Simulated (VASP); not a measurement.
# YCu (Pm-3m) in VASP: a series of runs, part 2 of 2

VASP 6.6.1. Earlier steps stand in the parts before.

### Step 5. Relaxation of cell and atoms, PBEsol+D3(BJ)

This run uses another cell than the first one, of 20.68 Å³/atom, 1.078 times its volume.

The input, INCAR:

```
SYSTEM = YCu
  PREC = Accurate
  ENCUT = 600
  EDIFF = 1E-6
  ISMEAR = -1
  SIGMA = 0.1
  LREAL = .FALSE.
  LASPH = .TRUE.
  NELM = 60
  ALGO = Normal
  ISIF = 3
  LWAVE = .FALSE.
  LCHARG = .FALSE.
  GGA = PS
  IVDW = 12
  IBRION = 2
  NSW = 50
  EDIFFG = -0.01
```

The input, KPOINTS:

```
Automatic mesh
0
G
  7 7 7
  0 0 0
```

The input, POSCAR:

```
YCu
1.0
    3.4581150000      0.0000000000      0.0000000000
    0.0000000000      3.4581150000      0.0000000000
    0.0000000000      0.0000000000      3.4581150000
Y Cu
1 1
Direct
    0.0000000000      0.0000000000      0.0000000000
    0.5000000000      0.5000000000      0.5000000000
```

Potentials or basis: VASP PAW PBE potentials, release 64 (Y_sv, Cu).

Launch:

```console
$ cat potpaw_PBE.64/Y_sv/POTCAR potpaw_PBE.64/Cu/POTCAR > POTCAR
$ mpirun -np 1 vasp_std > vasp.out
```

OUTCAR:

```text
SYSTEM = YCu
   PREC = Accurate
   ENCUT = 600
   EDIFF = 1E-6
   ISMEAR = -1
   LREAL = .FALSE.
   LASPH = .TRUE.
   NELM = 60
   ISIF = 3
   GGA = PS
   IVDW = 12
   IBRION = 2
   NSW = 50
   EDIFFG = -0.01
 IVDW          = 12

 ion  position               nearest neighbor table
   1  0.000  0.000  0.000-   2 2.99   2 2.99   2 2.99   2 2.99   2 2.99   2 2.99   2 2.99   2 2.99

   2  0.500  0.500  0.500-   1 2.99   1 2.99   1 2.99   1 2.99   1 2.99   1 2.99   1 2.99   1 2.99

  LATTYP: Found a simple cubic cell.
 ALAT       =     3.4581150000

  Lattice vectors:

 A1 = (   3.4581150000,   0.0000000000,   0.0000000000)
 A2 = (   0.0000000000,   3.4581150000,   0.0000000000)
 A3 = (   0.0000000000,   0.0000000000,   3.4581150000)

Analysis of symmetry for initial positions (statically):
=====================================================================
 Subroutine PRICEL returns:
 Original cell was already a primitive cell.

 Routine SETGRP: Setting up the symmetry group for a
 simple cubic supercell.

 Subroutine GETGRP returns: Found 48 space group operations
 (whereof 48 operations were pure point group operations)
 out of a pool of 48 trial point group operations.

The static configuration has the point symmetry O_h .

Analysis of symmetry for dynamics (positions and initial velocities):
=====================================================================
[... 138 lines left out ...]
  energy-cutoff  :      600.00
  volume of cell :       41.35
 maximum number of plane-waves:      1394
 NGX is ok and might be reduce to    28
   NGX = 13   NGY = 13   NGZ = 13

--------------------------------------- Ionic step        1  -------------------------------------------

 number of electron      22.0000018 magnetization

 Free energy of the ion-electron system (eV)
  ---------------------------------------------------
  ext. energy  EPLUGINS =         0.00000000
  ---------------------------------------------------
  free energy    TOTEN  =       -11.56987346 eV

  energy without entropy =      -11.51082075  energy(sigma->0) =      -11.54034710

------------------------ aborting loop because EDIFF is reached ----------------------------------------

 Edisp (eV)   -0.88312

 E8    (eV) :    -0.6285
[... 71 lines left out ...]
--------------------------------------- Ionic step        3  -------------------------------------------

 number of electron      21.9999994 magnetization

 Free energy of the ion-electron system (eV)
  ---------------------------------------------------
  ext. energy  EPLUGINS =         0.00000000
  ---------------------------------------------------
  free energy    TOTEN  =       -11.55345543 eV

  energy without entropy =      -11.49466917  energy(sigma->0) =      -11.52406230

 E-fermi :   5.2076     XC(G=0): -11.2030

 val. band max:        5.2023737728   @ k =   0.4286   0.4286   0.0000
 cond. band min:       5.2096368175   @ k =   0.2857   0.1429   0.1429
 fundamental gap:      0.0072630447
 Fermi energy:         5.2076243589

 k-point     1 :       0.0000    0.0000    0.0000
  band No.  band energies     occupation
      1     -37.1781      2.00000
      2     -16.9765      2.00000
      3     -16.9765      2.00000
      4     -16.9765      2.00000
      5      -1.5989      2.00000
      6       1.2765      2.00000
      7       1.2765      2.00000
      8       2.1165      2.00000
      9       2.1165      2.00000
     10       2.1165      2.00000
     11       5.6537      0.02284
     12       5.6537      0.02284
     13      10.3535      0.00000
     14      10.3535      0.00000
[... 374 lines left out ...]
  FREE ENERGIE OF THE ION-ELECTRON SYSTEM (eV)
  ---------------------------------------------------
  free  energy   TOTEN  =       -12.5071592871 eV

  energy  without entropy=      -12.4483730315  energy(sigma->0) =      -12.47776616

 reached required accuracy - stopping structural energy minimisation
```

OSZICAR:

```text
N       E                     dE             d eps       ncg     rms          rms(c)
DAV:   1     0.125358637670E+03    0.12536E+03   -0.12194E+04   600   0.209E+03
DAV:   2    -0.713353488361E+01   -0.13249E+03   -0.12974E+03   642   0.362E+02
DAV:   3    -0.129381456313E+02   -0.58046E+01   -0.56364E+01   867   0.738E+01
DAV:   4    -0.131872593093E+02   -0.24911E+00   -0.24834E+00   769   0.115E+01
[... 38 lines left out ...]
DAV:   6    -0.115530622500E+02   -0.60398E-03   -0.33389E-03   901   0.708E-01    0.275E-01
DAV:   7    -0.115534616467E+02   -0.39940E-03   -0.15708E-03  1061   0.311E-01    0.694E-02
DAV:   8    -0.115534784943E+02   -0.16848E-04   -0.14333E-04   908   0.205E-01    0.656E-02
DAV:   9    -0.115534553486E+02    0.23146E-04   -0.66741E-05   926   0.144E-01    0.627E-03
DAV:  10    -0.115534554289E+02   -0.80290E-07   -0.34838E-06   670   0.216E-02
   3 F= -.12507159E+02 E0= -.12477766E+02  d E =-.541698E-01
```

CONTCAR:

```text
YCu
   1.00000000000000
     3.3732558133291239   -0.0000000000000000    0.0000000000000000
     0.0000000000000000    3.3732558133291239   -0.0000000000000000
    -0.0000000000000000    0.0000000000000000    3.3732558133291239
  Y               Cu
     1     1
Direct
     0.0000000000000000    0.0000000000000000    0.0000000000000000
     0.5000000000000000    0.5000000000000000    0.5000000000000000

  0.00000000E+00  0.00000000E+00  0.00000000E+00
  0.00000000E+00  0.00000000E+00  0.00000000E+00
```

Wall time 36 s (1 thread of Intel Xeon Platinum 8488C (Sapphire Rapids), shared host); peak memory 0.19 GiB.

What came out:

```
Free energy                            : -12.5072 eV
Relaxed volume                         : 19.19 Å³/atom
Relaxed cell                           : a = 3.373 Å, b = 3.373 Å, c = 3.373 Å, α = 90.00°, β = 90.00°, γ = 90.00°
Space group after relaxing (to 0.05 Å) : Pm-3m (No. 221)
Energy gained by relaxing              : 27.1 meV/atom
Ionic steps                            : 3
Pressure after relaxing                : 0.0 GPa
Band gap on the k mesh                 : none (metal or under the smearing width)
Dispersion energy per atom             : -0.477 eV
```

Step by step:
```
step  energy change (eV)  largest force (eV/Å)  pressure (GPa)  volume (Å³)
   1              0.0000                0.0000           -5.52        41.35
   2             -0.0450                0.0000            2.91        37.24
   3             -0.0542                0.0000           -0.01        38.38
```

Final structure:
```
Y Cu
1.0
     3.37326    0.00000    0.00000
     0.00000    3.37326    0.00000
     0.00000    0.00000    3.37326
Y Cu
1 1
Direct
  0.00000 0.00000 0.00000
  0.50000 0.50000 0.50000
```

Caveat: the PAW data sets were made with another functional, which shifts forces and pressure a little; pairwise dispersion overbinds metals, which lowers pressure and volume.

### Step 6. Relaxation of cell and atoms, LDA

This run uses another cell than the first one, of 20.68 Å³/atom, 1.078 times its volume.

The input, INCAR:

```
PREC = Accurate
ENCUT = 600
EDIFF = 1E-7
ISMEAR = -1
SIGMA = 0.1
LREAL = F
LASPH = T
NELM = 80
ALGO = Normal
ISIF = 3
LWAVE = F
LCHARG = F
IBRION = 2
NSW = 50
EDIFFG = -0.01
```

The input, KPOINTS:

```
regular mesh
0
Gamma
  7 7 7
```

POSCAR is that of step 5.

Potentials or basis: VASP PAW LDA potentials, release 64 (Y_sv, Cu).

Launch:

```console
$ cat potpaw_LDA.64/Y_sv/POTCAR potpaw_LDA.64/Cu/POTCAR > POTCAR
$ mpirun -np 1 vasp_std > vasp.out
```

Wall time 26 s (1 thread of Intel Xeon Platinum 8488C (Sapphire Rapids), shared host); peak memory 0.17 GiB.

It converged, with:

```
Free energy                            : -12.0955 eV
Relaxed volume                         : 19.40 Å³/atom
Relaxed cell                           : a = 3.386 Å, b = 3.386 Å, c = 3.386 Å, α = 90.00°, β = 90.00°, γ = 90.00°
Space group after relaxing (to 0.05 Å) : Pm-3m (No. 221)
Energy gained by relaxing              : 19.8 meV/atom
Ionic steps                            : 3
Pressure after relaxing                : 0.0 GPa
Band gap on the k mesh                 : none (metal or under the smearing width)
```

Step by step:
| step | energy change (eV) | largest force (eV/Å) | pressure (GPa) | volume (Å³) |
| --- | --- | --- | --- | --- |
| 1 | 0.0000 | 0.0000 | -4.71 | 41.35 |
| 2 | -0.0329 | 0.0000 | 2.37 | 37.82 |
| 3 | -0.0395 | 0.0000 | -0.02 | 38.80 |

Final structure:
```
Y Cu
1.0
     3.38550    0.00000    0.00000
     0.00000    3.38550    0.00000
     0.00000    0.00000    3.38550
Y Cu
1 1
Cartesian
  0.0000 0.0000 0.0000
  1.6928 1.6928 1.6928
```

Levels at points of the mesh, in eV from the Fermi level:
```tsv
k point	band 7	band 8	band 9	band 10	band 11	band 12	band 13	band 14	band 15
(0.00, 0.00, 0.00)	-3.93	-3.12	-3.12	-3.12	0.42	0.42	5.05	5.05	5.05
```

### Step 7. Relaxation of cell and atoms, BLYP+D3(BJ)

This run uses another cell than the first one, of 20.68 Å³/atom, 1.078 times its volume.

The input, INCAR:

```
SYSTEM = YCu
AGGAC = 1.0
AGGAX = 1.0
ALDAC = 0.0
ALDAX = 1.0
ALGO = Normal
EDIFF = 1E-6
EDIFFG = -0.01
ENCUT = 600
GGA = B5
IBRION = 2
ISIF = 3
ISMEAR = -1
IVDW = 12
LASPH = .TRUE.
LCHARG = .FALSE.
LREAL = .FALSE.
LWAVE = .FALSE.
NELM = 80
NSW = 50
PREC = Accurate
SIGMA = 0.1
VDW_A1 = 0.4298
VDW_A2 = 4.2359
VDW_S6 = 1.0
VDW_S8 = 2.6996
```

The input, KPOINTS:

```
k-points
0
G
  7 7 7
  0 0 0
```

POSCAR is that of step 6.

Potentials or basis: VASP PAW PBE potentials, release 64 (Y_sv, Cu).

Launch:

```console
$ cat potpaw_PBE.64/Y_sv/POTCAR potpaw_PBE.64/Cu/POTCAR > POTCAR
$ mpirun -np 1 vasp_std > vasp.out
```

OUTCAR:

```text
SYSTEM = YCu
   EDIFF = 1E-6
   EDIFFG = -0.01
   ENCUT = 600
   GGA = B5
   IBRION = 2
   ISIF = 3
   ISMEAR = -1
   IVDW = 12
   LASPH = .TRUE.
   LREAL = .FALSE.
   NELM = 80
   NSW = 50
   PREC = Accurate
 IVDW          = 12

 ion  position               nearest neighbor table
   1  0.000  0.000  0.000-   2 2.99   2 2.99   2 2.99   2 2.99   2 2.99   2 2.99   2 2.99   2 2.99

   2  0.500  0.500  0.500-   1 2.99   1 2.99   1 2.99   1 2.99   1 2.99   1 2.99   1 2.99   1 2.99

  LATTYP: Found a simple cubic cell.
 ALAT       =     3.4581150000

  Lattice vectors:

 A1 = (   3.4581150000,   0.0000000000,   0.0000000000)
 A2 = (   0.0000000000,   3.4581150000,   0.0000000000)
 A3 = (   0.0000000000,   0.0000000000,   3.4581150000)

Analysis of symmetry for initial positions (statically):
=====================================================================
 Subroutine PRICEL returns:
 Original cell was already a primitive cell.

 Routine SETGRP: Setting up the symmetry group for a
 simple cubic supercell.

 Subroutine GETGRP returns: Found 48 space group operations
 (whereof 48 operations were pure point group operations)
 out of a pool of 48 trial point group operations.

The static configuration has the point symmetry O_h .

Analysis of symmetry for dynamics (positions and initial velocities):
=====================================================================
 Subroutine PRICEL returns:
 Original cell was already a primitive cell.

 Routine SETGRP: Setting up the symmetry group for a
 simple cubic supercell.

 Subroutine GETGRP returns: Found 48 space group operations
 (whereof 48 operations were pure point group operations)
 out of a pool of 48 trial point group operations.

The dynamic configuration has the point symmetry O_h .

 Subroutine INISYM returns: Found 48 space group operations
 (whereof 48 operations are pure point group operations),
 and found     1 'primitive' translations

----------------------------------------------------------------------------------------

                                     Primitive cell
[... 89 lines left out ...]
   NSW    =     50    number of steps for IOM
   IBRION =      2    ionic relax: 0-MD 1-quasi-New 2-CG
   NFREE  =      1    steps in history (QN), initial steepest desc. (CG)
   ISIF   =      3    stress and relaxation
   ISYM   =      2    0-nonsym 1-usesym 2-fastsym
   POTIM  = 0.5000    time-step for ionic-motion
   TEBEG  =    0.0;   TEEND  =   0.0 temperature during run
   PSTRESS=    0.0 pullay stress
   NELECT =      22.0000    total number of electrons
   NUPDOWN=      -1.0000    fix difference up-down
   EMIN   =  10.00;   EMAX   =-10.00  energy-range for DOS
   EFERMI =   0.00;   METHOD = LEGACY
   ISMEAR =    -1;   SIGMA  =   0.10  broadening in eV -4-tet -1-fermi 0-gaus
   EFERMI_NEDOS =   21; number of points for ismear=-14 and -15
   IALGO  =     38    algorithm
   IMIX   =      4    mixing-type and parameters
     AMIX     =   0.40;   BMIX     =  1.00
     AMIX_MAG =   1.60;   BMIX_MAG =  1.00
  volume/ion in A,a.u.               =      20.68       139.54
  Fermi-wavevector in a.u.,A,eV,Ry     =   1.326507  2.506735 23.941104  1.759621
  Thomas-Fermi vector in A             =   2.455889
   LORBIT       =      0    0 simple, 1 ext, 2 COOP (PROOUT), +10 PAW based schemes
   GGA     = B5    functional components
   LHFCALC =     F    Hartree Fock is set to
   AEXX    =    0.0000 exact exchange contribution
   IVDW    =    12    specifies the selected vdW correction
   LEPSILON=     F    determine dielectric tensor
   LRPA    =     F    only Hartree local field effects (RPA)
 conjugate gradient relaxation of ions
 non-spin polarized calculation
  energy-cutoff  :      600.00
  volume of cell :       41.35
 maximum number of plane-waves:      1394
 NGX is ok and might be reduce to    28
   NGX = 13   NGY = 13   NGZ = 13

--------------------------------------- Ionic step        1  -------------------------------------------

 number of electron      22.0000018 magnetization

 Free energy of the ion-electron system (eV)
  ---------------------------------------------------
  ext. energy  EPLUGINS =         0.00000000
  ---------------------------------------------------
  free energy    TOTEN  =        -9.08573553 eV

  energy without entropy =       -9.02679926  energy(sigma->0) =       -9.05626740

------------------------ aborting loop because EDIFF is reached ----------------------------------------

 Edisp (eV)   -2.04061

 E8    (eV) :    -1.5715
[... 71 lines left out ...]
--------------------------------------- Ionic step        3  -------------------------------------------

 number of electron      21.9999994 magnetization

 Free energy of the ion-electron system (eV)
  ---------------------------------------------------
  ext. energy  EPLUGINS =         0.00000000
  ---------------------------------------------------
  free energy    TOTEN  =        -9.00342890 eV

  energy without entropy =       -8.94491860  energy(sigma->0) =       -8.97417375

 E-fermi :   5.7045     XC(G=0): -10.3659

 val. band max:        5.7001404116   @ k =   0.2857   0.1429   0.1429
 cond. band min:       5.7231513147   @ k =   0.2857   0.2857   0.2857
 fundamental gap:      0.0230109031
 Fermi energy:         5.7044942525

 k-point     1 :       0.0000    0.0000    0.0000
  band No.  band energies     occupation
      1     -36.9875      2.00000
      2     -16.8509      2.00000
      3     -16.8509      2.00000
      4     -16.8509      2.00000
      5      -0.9346      2.00000
      6       1.7964      2.00000
      7       1.7964      2.00000
      8       2.5561      2.00000
      9       2.5561      2.00000
     10       2.5561      2.00000
     11       6.1336      0.02702
     12       6.1336      0.02702
     13      10.4690      0.00000
     14      10.4690      0.00000
[... 374 lines left out ...]
  FREE ENERGIE OF THE ION-ELECTRON SYSTEM (eV)
  ---------------------------------------------------
  free  energy   TOTEN  =       -11.1477695597 eV

  energy  without entropy=      -11.0892592603  energy(sigma->0) =      -11.11851441

 reached required accuracy - stopping structural energy minimisation
```

Wall time 58 s (1 thread of Intel Xeon Platinum 8488C (Sapphire Rapids), shared host); peak memory 0.19 GiB.

Results:

```
Free energy                            : -11.1478 eV
Relaxed volume                         : 19.70 Å³/atom
Relaxed cell                           : a = 3.403 Å, b = 3.403 Å, c = 3.403 Å, α = 90.00°, β = 90.00°, γ = 90.00°
Space group after relaxing (to 0.05 Å) : Pm-3m (No. 221)
Energy gained by relaxing              : 10.7 meV/atom
Ionic steps                            : 3
Pressure after relaxing                : 0.0 GPa
Band gap on the k mesh                 : none (metal or under the smearing width)
Dispersion energy per atom             : -1.072 eV
```

The path:
| step | energy change (eV) | largest force (eV/Å) | pressure (GPa) | volume (Å³) |
| --- | --- | --- | --- | --- |
| 1 | 0.0000 | 0.0000 | -3.31 | 41.35 |
| 2 | -0.0193 | 0.0000 | 1.17 | 38.85 |
| 3 | -0.0214 | 0.0000 | 0.01 | 39.40 |

Final structure:
```yaml
crystal:
  lattice:
    - [3.40282, 0.00000, 0.00000]
    - [0.00000, 3.40282, 0.00000]
    - [0.00000, 0.00000, 3.40282]
  atoms:
    - { symbol: Y, position: [0.00000, 0.00000, 0.00000] }
    - { symbol: Cu, position: [0.50000, 0.50000, 0.50000] }
```

Levels at points of the mesh, in eV from the Fermi level:
| k point | band 9 | band 10 | band 11 | band 12 | band 13 | band 14 |
| --- | --- | --- | --- | --- | --- | --- |
| (0.00, 0.00, 0.00) | -3.15 | -3.15 | 0.43 | 0.43 | 4.76 | 4.76 |

Caveat: the PAW data sets were made with another functional, which shifts forces and pressure a little; pairwise dispersion overbinds metals, which lowers pressure and volume.

### Step 8. The runs side by side

| task | level | potentials or basis | cell | cutoff (eV) | gap on the mesh (eV) | pressure (GPa) | relaxed volume (Å³/atom) |
| --- | --- | --- | --- | --- | --- | --- | --- |
| single point | PBEsol+D3(BJ) | VASP PAW PBE potentials, release 64 (Y_sv, Cu) | Pm-3m, 19.18 Å³/atom | 520 | none | -0.1 | - |
| single point | LDA | VASP PAW LDA potentials, release 64 (Y_sv, Cu) | Pm-3m, 19.37 Å³/atom | 520 | none | 0.2 | - |
| single point | BLYP+D3(BJ) | VASP PAW PBE potentials, release 64 (Y_sv, Cu) | Pm-3m, 19.68 Å³/atom | 520 | none | 0.1 | - |
| relaxation of cell and atoms | PBEsol+D3(BJ) | VASP PAW PBE potentials, release 64 (Y_sv, Cu) | relaxed | 600 | none | 0.0 | 19.19 |
| relaxation of cell and atoms | LDA | VASP PAW LDA potentials, release 64 (Y_sv, Cu) | relaxed | 600 | none | 0.0 | 19.40 |
| relaxation of cell and atoms | BLYP+D3(BJ) | VASP PAW PBE potentials, release 64 (Y_sv, Cu) | relaxed | 600 | none | 0.0 | 19.70 |

Alike in all rows: no spin polarisation; k mesh 7 × 7 × 7; smearing fermi-dirac 0.1 eV.

Caveats: the PAW data sets were made with another functional, which shifts forces and pressure a little (some runs); pairwise dispersion overbinds metals, which lowers pressure and volume (some runs).

Total energies depend on the potentials used, so only differences within one code and one set of settings carry meaning.
